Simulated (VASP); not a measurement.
The cell holds one Au (fcc) (110) slab, with vacuum along c, ions free to move until forces fall under 0.03 eV/Å, no reconstruction beyond this cell, dipole correction on.

Here is the system:

```yaml
crystal:
  lattice:
    - [2.93824, 0.00000, 0.00000]
    - [0.00000, 4.15530, 0.00000]
    - [0.00000, 0.00000, 29.96804]
  atoms:
    - { symbol: Au, position: [0.00000, 0.00000, 0.28193] }
    - { symbol: Au, position: [0.50000, 0.50000, 0.32485] }
    - { symbol: Au, position: [0.00000, 0.00000, 0.37807] }
    - { symbol: Au, position: [0.50000, 0.50000, 0.42536] }
    - { symbol: Au, position: [0.00000, 0.00000, 0.47577] }
    - { symbol: Au, position: [0.50000, 0.50000, 0.52423] }
    - { symbol: Au, position: [0.00000, 0.00000, 0.57464] }
    - { symbol: Au, position: [0.50000, 0.50000, 0.62193] }
    - { symbol: Au, position: [0.00000, 0.00000, 0.67515] }
    - { symbol: Au, position: [0.50000, 0.50000, 0.71807] }
```

The numbers are results of PBE GGA, VASP's PBE PAW potentials (set 64) (plane waves; VASP), not measurements. Settings: 400 eV cut-off, 9×7×1 Γ-centred mesh, first-order Methfessel-Paxton smearing of 0.10 eV, potentials Au.

Slab and bulk use different k-meshes, so the surface energy is good to a few per cent at best. Unless said otherwise, spin-orbit coupling is left out, though it shifts the bands of the heavy elements here.

Question: Predict its surface energy, work function, band gap (on the k-mesh).

Answer: 
| Property | Value |
|---|---|
| surface energy | 0.86 J/m² |
| work function | 5.04 eV |
| band gap (on the k-mesh) | none (metal, semimetal or under 0.01 eV) |

Measured: work function 5.16 eV (computed value off by -0.12 eV), as given by Abhirup Patra et al., Proceedings of the National Academy of Sciences (2017), arXiv:1702.08515.

The cell is a thin slab with vacuum, built from Au (fcc): (110) face.
